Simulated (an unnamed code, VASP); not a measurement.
# Ta27N27O in two plane-wave programs, part 2 of 2

Wanted: the spread between two codes on one cell, functional and k mesh.  The structure shown is the end of the VASP relaxation below.

VASP 6.6.1 and the unnamed code.

So far: Starting point; VASP: relaxation, PBEsol.

**3. The unnamed code: single point, PBEsol**

Level of this step: the unnamed code beside VASP: Kohn-Sham DFT, plane waves, PBEsol (unnamed code).

The unnamed code runs on its default PAW (the set named soft_2) files.

The same cell, functional, mesh and smearing now go to the unnamed code, which takes its cutoff from its data sets.

input.yaml

```yaml
crystal:
  lattice:
    - [8.77489131, 0.0, 0.0]
    - [-4.38744566, 7.59927879, 0.0]
    - [0.0, 0.0, 8.60565884]
  atoms:
    - { symbol: Ta, position: [0.98904159, 0.97859261, 0.16745784] }
    - { symbol: Ta, position: [0.99958619, 0.99968188, 0.50068425] }
    - { symbol: Ta, position: [0.99957708, 0.99971608, 0.8343098] }
    - { symbol: Ta, position: [0.9890403, 0.343141, 0.16741518] }
    - { symbol: Ta, position: [0.99963018, 0.33251668, 0.50060664] }
    - { symbol: Ta, position: [0.99959979, 0.3325214, 0.83427895] }
    - { symbol: Ta, position: [0.99990107, 0.66627367, 0.16750784] }
    - { symbol: Ta, position: [0.99927583, 0.6659263, 0.50179757] }
    - { symbol: Ta, position: [0.99916148, 0.66590407, 0.83312727] }
    - { symbol: Ta, position: [0.33303816, 0.99912664, 0.16747295] }
    - { symbol: Ta, position: [0.33336019, 0.99877473, 0.5019511] }
    - { symbol: Ta, position: [0.33331125, 0.99872475, 0.8330432] }
    - { symbol: Ta, position: [0.35355825, 0.34314229, 0.16742075] }
    - { symbol: Ta, position: [0.33247511, 0.33257208, 0.50065144] }
    - { symbol: Ta, position: [0.33239383, 0.33255373, 0.83428139] }
    - { symbol: Ta, position: [0.33300899, 0.66659356, 0.16749261] }
    - { symbol: Ta, position: [0.33337895, 0.66734497, 0.50198682] }
    - { symbol: Ta, position: [0.33327728, 0.66727703, 0.8329951] }
    - { symbol: Ta, position: [0.66553427, 0.99911677, 0.16743097] }
    - { symbol: Ta, position: [0.66483643, 0.99876279, 0.50195484] }
    - { symbol: Ta, position: [0.6649018, 0.99880646, 0.83303296] }
    - { symbol: Ta, position: [0.66587416, 0.33222448, 0.16742656] }
    - { symbol: Ta, position: [0.66614484, 0.33278515, 0.50175991] }
    - { symbol: Ta, position: [0.66611404, 0.33282569, 0.83312999] }
    - { symbol: Ta, position: [0.66583392, 0.66633068, 0.16748249] }
    - { symbol: Ta, position: [0.66613803, 0.66598276, 0.50175186] }
    - { symbol: Ta, position: [0.66609349, 0.66595356, 0.83311452] }
    - { symbol: "N", position: [0.22773587, 0.10443385, 0.993326] }
    - { symbol: "N", position: [0.22787108, 0.10444907, 0.34168964] }
    - { symbol: "N", position: [0.22156659, 0.1105806, 0.66749396] }
    - { symbol: "N", position: [0.22770498, 0.45596973, 0.99332235] }
    - { symbol: "N", position: [0.22791092, 0.45611743, 0.34170002] }
    - { symbol: "N", position: [0.22157906, 0.44365117, 0.66744489] }
    - { symbol: "N", position: [0.22239208, 0.77753337, 0.00054405] }
    - { symbol: "N", position: [0.22245092, 0.77761024, 0.33448723] }
    - { symbol: "N", position: [0.22004427, 0.77638259, 0.66747349] }
    - { symbol: "N", position: [0.55453944, 0.10962233, 0.00048319] }
    - { symbol: "N", position: [0.55455642, 0.10970538, 0.33440415] }
    - { symbol: "N", position: [0.55570746, 0.11200579, 0.66747968] }
    - { symbol: "N", position: [0.55852504, 0.44564024, 0.99836339] }
    - { symbol: "N", position: [0.55856047, 0.44559273, 0.33647733] }
    - { symbol: "N", position: [0.55456204, 0.44364039, 0.6674243] }
    - { symbol: "N", position: [0.55447796, 0.77757532, 0.00047277] }
    - { symbol: "N", position: [0.55458467, 0.77753934, 0.3344413] }
    - { symbol: "N", position: [0.55565672, 0.77644386, 0.66743689] }
    - { symbol: "N", position: [0.87625108, 0.10449527, 0.99333136] }
    - { symbol: "N", position: [0.87604445, 0.1043108, 0.34173013] }
    - { symbol: "N", position: [0.88848355, 0.11053229, 0.66745748] }
    - { symbol: "N", position: [0.88653291, 0.44557598, 0.99830559] }
    - { symbol: "N", position: [0.88661251, 0.44551189, 0.33653605] }
    - { symbol: "N", position: [0.88850403, 0.44350609, 0.66744719] }
    - { symbol: "N", position: [0.88650526, 0.77365079, 0.99831091] }
    - { symbol: "N", position: [0.88664223, 0.77369489, 0.33654891] }
    - { symbol: "N", position: [0.88845437, 0.77750989, 0.66746396] }
    - { symbol: O, position: [0.11061126, 0.22159995, 0.16798826] }
hamiltonian:
  xc: pbesol
  pseudopotentials: { kind: paw }
kpoints:
  mp_grid: { grid: [3, 3, 2] }
scf:
  occupations: { method: methfessel_paxton, width: 0.15 }
  n_extra_bands: 17
output:
  forces: true
  eigenvalues: true
  write_density: true
  write_potential: true
  elf: true
  volumetric_format: npy
```

Command:

```
$ dft run input.yaml --threads 8 --pin off --max-ram 18432MiB --backend cpu --events-out ev --progress --plain --runs-dir out
```

Numbers of over 12 decimals in the logs are rounded to 6 here.

Output:

```text
scf.n_extra_bands = 17 over 246 filled bands (N_el = 492.0): the run solves 263 bands
Engine: dft, aarch64-unknown-linux-gnu
Pseudopotentials: kind: paw
Pseudopotential: Ta, paw, valence charge 13, recommended cutoff 420 eV (normal), Ta.paw
Pseudopotential: N, paw, valence charge 5, recommended cutoff 420 eV (normal), N.paw
Pseudopotential: O, paw, valence charge 6, recommended cutoff 420 eV (normal), O.paw
Functional definition: PBEsol
  exchange = pbesol_x
  correlation = pbesol_c
Crystal: 55 atoms, lattice volume = 573.850 Å³
Basis set: ecut = 420 eV, 11267 PW (Γ), exchange–correlation on 120×120×120 points (8 copies of the dense FFT grid, shifted against one another)
Bands: 263, of which v1, the nominal top of the filled ones, is band 246 counted from 1 (245 counted from 0)
Symmetry: 1 space group operations
Space group: P1 (ITA 1), of the structure as read, at distance tolerance 8.3e-5 Å
k-points: 10 of 18 (time reversal used)
Non-local potential: Ta, projectors of the file, l = 0: 3, l = 1: 2, l = 2: 2, l = 3: 1
Non-local potential: N, projectors of the file, l = 0: 2, l = 1: 2, l = 2: 1
Non-local potential: O, projectors of the file, l = 0: 2, l = 1: 2, l = 2: 1
PAW form: soft (Blöchl's): semilocal exchange-correlation on the pseudo side does not see the compensation charge
PAW frozen core: Ta, regenerated for the run's functional, and the local potential with it (the file was generated under x = pbe(κ = 0.804, μ = 0.219515), c = pbe(β = 0.066725))
PAW frozen core: N, regenerated for the run's functional, and the local potential with it (the file was generated under x = pbe(κ = 0.804, μ = 0.219515), c = pbe(β = 0.066725))
PAW frozen core: O, regenerated for the run's functional, and the local potential with it (the file was generated under x = pbe(κ = 0.804, μ = 0.219515), c = pbe(β = 0.066725))
PAW one-centre angular grid: Ta, 590 points (default); XC on 64 Gauss nodes
PAW one-centre angular grid: N, 110 points (default); XC on 64 Gauss nodes
PAW one-centre angular grid: O, 110 points (default); XC on 64 Gauss nodes
Initial density: superposition of atomic densities (neutral atoms: chi_scale 0, normalization atom), corrected by the library's trained network
Initial wavefunctions: pseudopotential atomic-orbital guess
Functional: x = pbesol(κ = 0.804, μ = 0.123457), c = pbesol(β = 0.046)
SCF iter   1: F=—  HF=-275624.730740 eV  |F-HF|=—  |Δ(HF+E_count)|=         —  Δρ=1.84e-2  dr2=2.02e0  ethr=1.77e-3  ⟨swp⟩=5.6  Hψ=10294  notcnv=0
preconditioner: auto → Resta (q_TF=auto, 2.659 Å⁻¹)  ε∞=9.7  [insulator: Δε(μ)=0.145 eV  Ē_g=8.713 eV  σ=0.150 eV  W_gap=0.67  n_scr=198 (ndim 8)  ℏωp=25.8 eV  f_vac=0.000  D(μ)=2.42/eV (n_scr^D=8)  ε∞_Penn≈9.7]
SCF iter   2: F=—  HF=-275624.306008 eV  |F-HF|=—  |Δ(HF+E_count)|=   4.25e-1  S|Δr|=    0.00e0  Δρ=4.96e-3  dr2=7.59e-2  ethr=4.10e-4  ⟨swp⟩=2.0  Hψ=4746  notcnv=0  defer=23
SCF iter   3: F=—  HF=-275624.303664 eV  |F-HF|=—  |Δ(HF+E_count)|=   2.34e-3  S|Δr|=    0.00e0  Δρ=2.67e-3  dr2=2.34e-2  ethr=1.54e-5  ⟨swp⟩=2.0  Hψ=2704  notcnv=0  defer=23
SCF iter   4: F=—  HF=-275624.301611 eV  |F-HF|=—  |Δ(HF+E_count)|=   2.05e-3  S|Δr|=    0.00e0  Δρ=3.61e-4  dr2=7.22e-4  ethr=4.75e-6  ⟨swp⟩=2.0  Hψ=3934  notcnv=0  defer=23
SCF iter   5: F=—  HF=-275624.301511 eV  |F-HF|=—  |Δ(HF+E_count)|=   9.96e-5  S|Δr|=    0.00e0  Δρ=1.45e-4  dr2=9.99e-5  ethr=1.47e-7  ⟨swp⟩=2.0  Hψ=4019  notcnv=0  defer=23
SCF iter   6: F=—  HF=-275624.302662 eV  |F-HF|=—  |Δ(HF+E_count)|=   1.15e-3  S|Δr|=    0.00e0  Δρ=5.45e-5  dr2=1.91e-5  ethr=2.03e-8  ⟨swp⟩=2.0  Hψ=3992  notcnv=0  defer=24
SCF iter   7: F=—  HF=-275624.302660 eV  |F-HF|=—  |Δ(HF+E_count)|=   2.52e-6  S|Δr|=    0.00e0  Δρ=1.12e-5  dr2=6.08e-7  ethr=3.89e-9  ⟨swp⟩=2.0  Hψ=3938  notcnv=0  defer=24
SCF iter   8: F=—  HF=-275624.302660 eV  |F-HF|=—  |Δ(HF+E_count)|=   4.10e-8  S|Δr|=    0.00e0  Δρ=3.28e-6  dr2=1.19e-7  ethr=2.03e-11  ⟨swp⟩=15.4  Hψ=18698  notcnv=0
SCF iter   9: F=-275624.302660 eV  HF=-275624.302660 eV  |F-HF|=3.20e-9  |Δ(HF+E_count)|=   1.29e-8  S|Δr|=    0.00e0  Δρ=8.97e-7  dr2=5.18e-9  ethr=2.03e-11  ⟨swp⟩=8.0  Hψ=16987  notcnv=0
SCF 1 converged in 9 iterations: F = -275624.302660 eV  dr2 = 5.18e-9
  greatest PAW one-centre occupation: 1.000 electrons in one spin orbital (limit 2), on the Ta atom at site 16 (counted from 0), in its partial waves of l = 0
SCF converged after 9 iterations
Stability not checked: this state was not tested for a lower state beside it, because cold or Methfessel-Paxton smearing, or corrected tetrahedra, fill the levels in a way that the test cannot read (fill_not_monotonic; see scf.lower_state_search)
Free energy (F): -275624.302660 eV
Harris-Foulkes:  -275624.302660 eV  (|F-HF|=3.20e-9)
Internal energy: -275624.310758 eV  (E = F + TS)
E sigma→0 (E₀):  -275624.304684 eV
Entropy (-TS):   0.008098 eV (0.147 meV/atom)
Fermi energy:    20.814076 eV
Step filling:    the computed levels leave a gap of 0.0008 eV = 0.0 smearing widths at the electron count; against every level under it full and every level over it empty, smearing changes F+E_penalty+E_count by +0.187 meV and its σ→0 estimate by -1.838 meV
--- Per-component energies (eV) ---
  E_band       = -1211.412379
  E_kinetic    = 13704.460762
  E_local      = -16259.500720  (includes V_loc(G=0)·N_el)
  E_nonlocal   = 1749.938584
  E_hartree    = 5502.492758
  E_xc         = -7592.945565
  E_vxc        = -7720.228998  (∫ρ·V_xc dr)
  E_paw        = -226836.591724  (= ΣΔE_a)
  E_vpaw       = -3691.073248  (= ΣTr[D̂ρ^β])
  E_aug_tail   = 0.008060  (compensation charges beyond the density's cutoff)
  E_ewald      = -45898.735324
  E_core_change = 6.562411  (= ΣΔE_core)
  E_smearing   = 0.008098  (= −TS)
  E_closure    = -0.000000  (closes the sum)
  Σ components = -275624.302660   (vs F -275624.302660, Δ=0.00e0)
--- Forces (eV/Å), atoms counted from 1 ---
  atom   1  Ta    -0.00243764     0.23906823     0.00343915
  atom   2  Ta     0.00108869     0.00350448    -0.00050626
  atom   3  Ta     0.00267249    -0.00566893    -0.01531200
  atom   4  Ta     0.22968880    -0.13674939     0.00536370
  atom   5  Ta    -0.00349163     0.00065890     0.01460228
  atom   6  Ta    -0.00640432     0.00445827    -0.01446776
  atom   7  Ta    -0.01155614     0.00031881    -0.01357102
  atom   8  Ta    -0.01013272     0.00088547    -0.00762920
  atom   9  Ta     0.00768622     0.00707704     0.00879741
  atom  10  Ta    -0.01421277     0.00404443     0.00359400
  atom  11  Ta    -0.03445855     0.02039483    -0.01784471
  atom  12  Ta    -0.03542188     0.02725162     0.01175855
  atom  13  Ta    -0.19215923    -0.11497710     0.01075532
  atom  14  Ta    -0.00257207    -0.00140863     0.00335106
  atom  15  Ta     0.00834318     0.00088417    -0.01004167
  atom  16  Ta     0.00096599    -0.00992944    -0.00087429
  atom  17  Ta     0.00372616    -0.05306799    -0.03340215
  atom  18  Ta     0.01180715    -0.04419943     0.02643517
  atom  19  Ta     0.01554821     0.00538814     0.01370632
  atom  20  Ta     0.03819185     0.01988367    -0.02482164
  atom  21  Ta     0.02843093     0.01258668     0.01117377
  atom  22  Ta    -0.00694911     0.01156193     0.00287258
  atom  23  Ta    -0.00079624     0.01669859    -0.00404108
  atom  24  Ta     0.00227491     0.00423341     0.00213640
[...]
atom  48  N      0.00056892     0.00506718     0.00323565
  atom  49  N      0.02354720    -0.01410249     0.03178817
  atom  50  N      0.01410957    -0.00822045    -0.02392999
  atom  51  N     -0.00565625     0.00656344    -0.00013033
  atom  52  N      0.00277744     0.02391801     0.03360616
  atom  53  N     -0.00695373     0.01994465    -0.02266861
  atom  54  N      0.00035122     0.00306852    -0.00046189
  atom  55  O     -0.03463288     0.00553774    -0.02358773
  max |Σ_I F_I| component: 9.95e-7 eV/Å
--- Band table (eV; the first three rows and the last of 10) ---
  k-point 0: bands = [... 242 lower, 20.5297, 20.7226, 20.7958, 20.7966, 20.9022, 20.9031, 21.2370, 21.4711, ... 13 higher]
  k-point 1: bands = [... 242 lower, 20.1249, 20.1503, 20.2039, 20.5858, 20.5865, 22.1832, 22.2112, 22.2121, ... 13 higher]
  k-point 2: bands = [... 242 lower, 19.8317, 19.8426, 19.8940, 19.9796, 21.0532, 21.1107, 21.8566, 22.0077, ... 13 higher]
  k-point 9: bands = [... 242 lower, 19.7647, 19.8693, 19.8796, 20.0403, 20.9678, 21.9545, 21.9720, 21.9738, ... 13 higher]
```

Elapsed: 1.8 min, on 8 threads of Arm Neoverse N1, shared host; peak memory 6 GiB; 14 min of CPU time.

Reading the cycles: dr2 is the Hartree energy of the density residual (eV), the measure of convergence; HF is the Harris–Foulkes estimate of the energy, which meets the free energy F at convergence.

**4. Differences**

Known differences besides the PAW data sets themselves: the data sets hold 492 valence electrons in the unnamed code (default PAW (the set named soft_2) files) and 276 in VASP; the cutoff is 420 eV in the unnamed code and 400 eV in VASP (PREC = Normal, projectors in real space); the unnamed code makes its cores anew for this functional, VASP keeps those of its PBE data sets. Total energies have different zeros and are not compared.

At this near-relaxed geometry the largest component of a force difference is 275 meV/Å.

**5. Further runs**

The difference is large enough to ask for its cause, so further runs change the set-up of one program at a time, as the table lists.

```
                                                           run  r.m.s. force difference (meV/Å)
                                                      as above                               42
cores kept as stored, as VASP does, whose cores stay as stored                               42
                   norm-conserving potentials (cutoff 1143 eV)                               65
```

Wall times of the further runs, in the table's order: the unnamed code 70 s and the unnamed code 4.9 min, on 8 threads of Arm Neoverse N1, shared host.

**6. Summary of results**

| Item | Value |
| --- | --- |
| r.m.s. force difference (single point, PBEsol) | 42 meV/Å |

In words: The r.m.s. force difference is 42 meV/Å (single point, PBEsol), beyond the 12 meV/Å picked in this series as the mark of a large difference. For single point, PBEsol: no further run halves the r.m.s. force difference; only the unnamed code's side was varied. 1 further run on this material is not shown. Differences of this kind measure data sets and numerical settings, not the functional's error against experiment.

[Lines on the potential files, build, host, timing and source positions are cut from VASP's logs without a mark.]

[Logs are printed without paths, hosts, clocks, repeated set-up lines and the standing remarks that a program may print on its own settings, such as how far it seeks lower states.]

[Hosts, paths, dates, database ids (printed as entryN), source tags and the programs' standing remarks are cut or masked in the printed files.]
